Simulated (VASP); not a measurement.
# CdAu (P-6m2) in VASP: notebook

One crystal, CdAu, is run at these levels: PBEsol; tasks: single point.

All numbers are computed with VASP 6.6.1; they aren't measurements. Logs are shortened: lines on timing, memory, paths and dates and some standing lists are left out, and cuts for length are marked.

## (1) Starting point

Symmetry: P-6m2, No. 187, hexagonal system. Conventional cell: a = 2.877 Å, b = 2.877 Å, c = 4.479 Å, α = 90.00°, β = 90.00°, γ = 120.00°. Cd (site symmetry -6m2) is surrounded by 6 Au at 2.79 Å and 6 Cd at 2.88 Å. Au (site symmetry -6m2) is surrounded by 6 Cd at 2.79 Å and 6 Au at 2.88 Å.

The cell comes from a database or a generator and needn't be the stable form of this composition.

## (2) Single point, PBEsol

Contents of INCAR:

```
SYSTEM = CdAu
ALGO = Fast ; EDIFF = 1E-7
ENCUT = 520 ; GGA = PS
ISIF = 2 ; ISMEAR = 0
LASPH = .TRUE. ; LCHARG = .TRUE.
LELF = .TRUE. ; LREAL = .FALSE.
LVHAR = .TRUE. ; LWAVE = .FALSE.
NBANDS = 18 ; NELM = 80
PREC = Accurate ; SIGMA = 0.15
```

Contents of KPOINTS:

```
k-points
0
G
  18 18 10
  0 0 0
```

Contents of POSCAR:

```
CdAu
1.0
    2.8774000000      0.0000000000      0.0000000000
   -1.4387000000      2.4919014968      0.0000000000
    0.0000000000      0.0000000000      4.4788000000
Cd Au
1 1
Direct
    0.0000000000      0.0000000000      0.0000000000
    0.3333333333      0.6666666667      0.5000000000
```

Potentials or basis: VASP PAW PBE potentials, release 64 (Cd, Au).

Command:

```
$ cat potpaw_PBE.64/Cd/POTCAR potpaw_PBE.64/Au/POTCAR > POTCAR
$ mpirun -np 1 vasp_std > vasp.out
```

OUTCAR:

```text
SYSTEM = CdAu
   EDIFF = 1E-7
   ENCUT = 520
   GGA = PS
   ISIF = 2
   ISMEAR = 0
   LASPH = .TRUE.
   LREAL = .FALSE.
   NELM = 80
   PREC = Accurate

 ion  position               nearest neighbor table
   1  0.000  0.000  0.000-   2 2.79   2 2.79   2 2.79   2 2.79   2 2.79   2 2.79
   2  0.333  0.667  0.500-   1 2.79   1 2.79   1 2.79   1 2.79   1 2.79   1 2.79

  LATTYP: Found a hexagonal cell.
 ALAT       =     2.8774000000
 C/A-ratio  =     1.5565441023

  Lattice vectors:

 A1 = (   2.8774000000,   0.0000000000,   0.0000000000)
 A2 = (  -1.4387000000,   2.4919014968,   0.0000000000)
 A3 = (   0.0000000000,   0.0000000000,   4.4788000000)

Analysis of symmetry for initial positions (statically):
=====================================================================
 Subroutine PRICEL returns:
 Original cell was already a primitive cell.

 Routine SETGRP: Setting up the symmetry group for a
 hexagonal supercell.

 Subroutine GETGRP returns: Found 12 space group operations
 (whereof 12 operations were pure point group operations)
 out of a pool of 24 trial point group operations.

The static configuration has the point symmetry D_3h.

Analysis of symmetry for dynamics (positions and initial velocities):
=====================================================================
 Subroutine PRICEL returns:
 Original cell was already a primitive cell.

 Routine SETGRP: Setting up the symmetry group for a
 hexagonal supercell.

 Subroutine GETGRP returns: Found 12 space group operations
 (whereof 12 operations were pure point group operations)
 out of a pool of 24 trial point group operations.

The dynamic configuration has the point symmetry D_3h.

 Subroutine INISYM returns: Found 12 space group operations
 (whereof 12 operations are pure point group operations),
 and found     1 'primitive' translations

----------------------------------------------------------------------------------------

                                     Primitive cell

  volume of cell :      32.1139

  direct lattice vectors                    reciprocal lattice vectors
     2.877400000  0.000000000  0.000000000     0.347535970  0.200649986  0.000000000
    -1.438700000  2.491901497  0.000000000     0.000000000  0.401299972  0.000000000
     0.000000000  0.000000000  4.478800000     0.000000000  0.000000000  0.223274091

  length of vectors
     2.877400000  2.877400000  4.478800000     0.401299972  0.401299972  0.223274091

  position of ions in fractional coordinates (direct lattice)
     0.000000000  0.000000000  0.000000000
     0.333333333  0.666666667  0.500000000

[... 73 lines left out ...]
   LASPH  =      T    aspherical Exc in radial PAW
   ENCUT  =  520.0 eV  38.22 Ry    6.18 a.u.   5.35  5.35  8.33*2*pi/ulx,y,z
   NELM   =     80;   NELMIN=  2; NELMDL= -5     # of ELM steps
   EDIFF  = 0.1E-06   stopping-criterion for ELM
   LREAL  =      F    real-space projection
   EDIFFG = 0.1E-05   stopping-criterion for IOM
   NSW    =      0    number of steps for IOM
   IBRION =     -1    ionic relax: 0-MD 1-quasi-New 2-CG
   NFREE  =      0    steps in history (QN), initial steepest desc. (CG)
   ISIF   =      2    stress and relaxation
   ISYM   =      2    0-nonsym 1-usesym 2-fastsym
   POTIM  = 0.5000    time-step for ionic-motion
   TEBEG  =    0.0;   TEEND  =   0.0 temperature during run
   PSTRESS=    0.0 pullay stress
   NELECT =      23.0000    total number of electrons
   NUPDOWN=      -1.0000    fix difference up-down
   EMIN   =  10.00;   EMAX   =-10.00  energy-range for DOS
   EFERMI =   0.00;   METHOD = LEGACY
   ISMEAR =     0;   SIGMA  =   0.15  broadening in eV -4-tet -1-fermi 0-gaus
   EFERMI_NEDOS =   21; number of points for ismear=-14 and -15
   IALGO  =     68    algorithm
   IMIX   =      4    mixing-type and parameters
     AMIX     =   0.40;   BMIX     =  1.00
     AMIX_MAG =   1.60;   BMIX_MAG =  1.00
  volume/ion in A,a.u.               =      16.06       108.36
  Fermi-wavevector in a.u.,A,eV,Ry     =   1.464715  2.767910 29.189811  2.145391
  Thomas-Fermi vector in A             =   2.580658
   LORBIT       =      0    0 simple, 1 ext, 2 COOP (PROOUT), +10 PAW based schemes
   GGA     = PS    functional components
   LHFCALC =     F    Hartree Fock is set to
   AEXX    =    0.0000 exact exchange contribution
   IVDW    =     0    specifies the selected vdW correction
   LEPSILON=     F    determine dielectric tensor
   LRPA    =     F    only Hartree local field effects (RPA)
 non-spin polarized calculation
 RMM-DIIS sequential band-by-band and
 Gauss-broadening in eV      SIGMA  =   0.15
  energy-cutoff  :      520.00
  volume of cell :       32.11
 maximum number of plane-waves:       899
 NGX is ok and might be reduce to    24
   NGX = 11   NGY = 11   NGZ = 17

 number of electron      23.0000001 magnetization

 Free energy of the ion-electron system (eV)
  ---------------------------------------------------
  ext. energy  EPLUGINS =         0.00000000
  ---------------------------------------------------
  free energy    TOTEN  =        -5.08817862 eV

  energy without entropy =       -5.08132005  energy(sigma->0) =       -5.08474934

 E-fermi :   7.8422     XC(G=0): -13.0627

 val. band max:        7.8326725356   @ k =   0.2222  -0.0000   0.1000
 cond. band min:       7.8452809281   @ k =   0.4444   0.1111   0.0000
 fundamental gap:      0.0126083924
 Fermi energy:         7.8421880753

 k-point     1 :       0.0000    0.0000    0.0000
  band No.  band energies     occupation
      1      -3.2148      2.00000
      2      -2.5902      2.00000
      3      -1.7618      2.00000
      4      -1.7618      2.00000
      5      -1.0377      2.00000
      6      -1.0377      2.00000
[... 481 lines left out ...]
      5      -0.7687      2.00000
      6       1.1364      2.00000
[... 10 lines left out ...]
     17      18.3985      0.00000
     18      21.7016      0.00000

 [... further k-points ...]
[... 5 lines left out ...]
  --------------------------------------------------------------------------------------
  -------------------------------------------------------------------------------------
  Total        4.2265716      4.2265716      4.7166797      0.0000000      0.0000000      0.0000000
  in kB      210.8657440    210.8657440    235.3174789      0.0000000      0.0000000      0.0000000
  external PRESSURE =     219.0163223 kB  Pullay stress =       0.0000000 kB

 VOLUME and BASIS-vectors are now :
 -----------------------------------------------------------------------------
  energy-cutoff  :      520.00
  volume of cell :       32.11
      direct lattice vectors                 reciprocal lattice vectors
     2.877400000  0.000000000  0.000000000     0.347535970  0.200649986  0.000000000
    -1.438700000  2.491901497  0.000000000     0.000000000  0.401299972  0.000000000
     0.000000000  0.000000000  4.478800000     0.000000000  0.000000000  0.223274091

 POSITION                                       TOTAL-FORCE (eV/Angst)
 -----------------------------------------------------------------------------------
      0.00000      0.00000      0.00000         0.000000      0.000000      0.000000
     -0.00000      1.66127      2.23940        -0.000000      0.000000      0.000000
 -----------------------------------------------------------------------------------
    total drift:                                0.000000     -0.000000     -0.000000

  FREE ENERGIE OF THE ION-ELECTRON SYSTEM (eV)
  ---------------------------------------------------
  free  energy   TOTEN  =        -5.0881786220 eV

  energy  without entropy=       -5.0813200540  energy(sigma->0) =       -5.08474934
```

OSZICAR:

```text
N       E                     dE             d eps       ncg     rms          rms(c)
DAV:   1     0.154846161511E+03    0.15485E+03   -0.12656E+04  8320   0.128E+03
DAV:   2    -0.243601333761E+01   -0.15728E+03   -0.15116E+03  8246   0.319E+02
DAV:   3    -0.557603629430E+01   -0.31400E+01   -0.31309E+01  9398   0.511E+01
DAV:   4    -0.558557343572E+01   -0.95371E-02   -0.95361E-02  8958   0.256E+00
DAV:   5    -0.558563736268E+01   -0.63927E-04   -0.63926E-04  8896   0.229E-01    0.131E+01
RMM:   6    -0.514418746520E+01    0.44145E+00   -0.78499E-01  8021   0.723E+00    0.804E+00
RMM:   7    -0.509321383841E+01    0.50974E-01   -0.89283E-02  8169   0.250E+00    0.324E+00
RMM:   8    -0.508855269559E+01    0.46611E-02   -0.92432E-03  8801   0.111E+00    0.228E-01
RMM:   9    -0.508819892873E+01    0.35377E-03   -0.11344E-03  9026   0.312E-01    0.104E-01
RMM:  10    -0.508817694814E+01    0.21981E-04   -0.15659E-04  8953   0.101E-01    0.410E-02
RMM:  11    -0.508817840328E+01   -0.14551E-05   -0.20855E-05  9133   0.366E-02    0.133E-02
RMM:  12    -0.508817869319E+01   -0.28991E-06   -0.40064E-06  9134   0.155E-02    0.345E-03
RMM:  13    -0.508817862198E+01    0.71211E-07   -0.83448E-07  8184   0.654E-03
   1 F= -.50881786E+01 E0= -.50847493E+01  d E =-.685857E-02
```

Run time: 38 s. Hardware: 1 thread of Intel Xeon 6975P-C (Granite Rapids), shared host; peak memory 0.26 GiB.

Results:

* Free energy: -5.0882 eV
* Pressure: 21.9 GPa
* Band gap on the k mesh: none (metal or under the smearing width)

Stress tensor (GPa, compression positive):
```
21.09  0.00  0.00
 0.00 21.09  0.00
 0.00  0.00 23.53
```

Caveat: so large a pressure means that the cell lies far from this level's equilibrium, or that cutoff or potentials fall short; the potentials were made for another functional, which shifts forces and pressure.

## (3) Single point, PBEsol

This run uses another cell than the first one, of 16.17 Å³/atom, 1.007 times its volume.

Contents of INCAR:

```
SYSTEM = CdAu
ALGO     = Fast           ! electronic algorithm
EDIFF    = 1E-6           ! SCF threshold, eV
ENCUT    = 520            ! plane-wave cutoff, eV
GGA      = PS             ! functional
ISIF     = 2              ! what is computed and relaxed
ISMEAR   = 0              ! smearing method
LASPH    = .TRUE.         ! aspherical terms in the spheres
LCHARG   = .TRUE.         ! write CHGCAR
LELF     = .TRUE.         ! ELF
LREAL    = .FALSE.        ! projectors in reciprocal space
LVHAR    = .TRUE.       
LWAVE    = .FALSE.        ! write WAVECAR
NBANDS   = 18             ! bands
NELM     = 60             ! most SCF steps
PREC     = Accurate       ! precision mode
SIGMA    = 0.15           ! smearing width, eV
```

KPOINTS is that of step 2.

Contents of POSCAR:

```
CdAu
1.0
    2.9279000000      0.0000000000      0.0000000000
   -1.4639500000      2.5356357797      0.0000000000
    0.0000000000      0.0000000000      4.3561000000
Cd Au
1 1
Direct
    0.0000000000      0.0000000000      0.0000000000
    0.3333333333      0.6666666667      0.5000000000
```

Potentials or basis: VASP PAW PBE potentials, release 64 (Cd, Au).

Command:

```
$ cat potpaw_PBE.64/Cd/POTCAR potpaw_PBE.64/Au/POTCAR > POTCAR
$ mpirun -np 1 vasp_std > vasp.out
```

Wall time 31 s (1 thread of Intel Xeon 6975P-C (Granite Rapids), shared host); peak memory 0.25 GiB.

The run converged. Its results:

| Quantity | Value |
| --- | --- |
| Free energy | -5.0879 eV |
| Pressure | 21.6 GPa |
| Band gap on the k mesh | none (metal or under the smearing width) |

Stress tensor (GPa, compression positive):
```
19.28  0.00  0.00
 0.00 19.28  0.00
 0.00  0.00 26.32
```

Levels at points of the mesh, in eV from the Fermi level:
| k point | band 9 | band 10 | band 11 | band 12 | band 13 | band 14 | band 15 | band 16 |
| --- | --- | --- | --- | --- | --- | --- | --- | --- |
| (0.00, 0.00, 0.00) | -5.06 | -3.74 | -3.74 | -1.73 | 2.80 | 13.45 | 15.35 | 15.35 |
| (0.50, 0.00, 0.00) | -3.81 | -2.65 | -2.60 | -0.21 | 5.54 | 5.94 | 7.69 | 7.77 |
| (0.00, 0.00, 0.50) | -4.86 | -4.86 | -3.78 | -3.78 | 11.04 | 12.67 | 13.57 | 14.43 |
| (0.50, 0.00, 0.50) | -4.03 | -2.64 | -1.93 | -0.91 | 2.15 | 2.66 | 11.48 | 11.75 |

Caveat: so large a pressure means that the cell lies far from this level's equilibrium, or that cutoff or potentials fall short; the potentials were made for another functional, which shifts forces and pressure. Spin-orbit coupling is left out, which matters for the levels of Au.
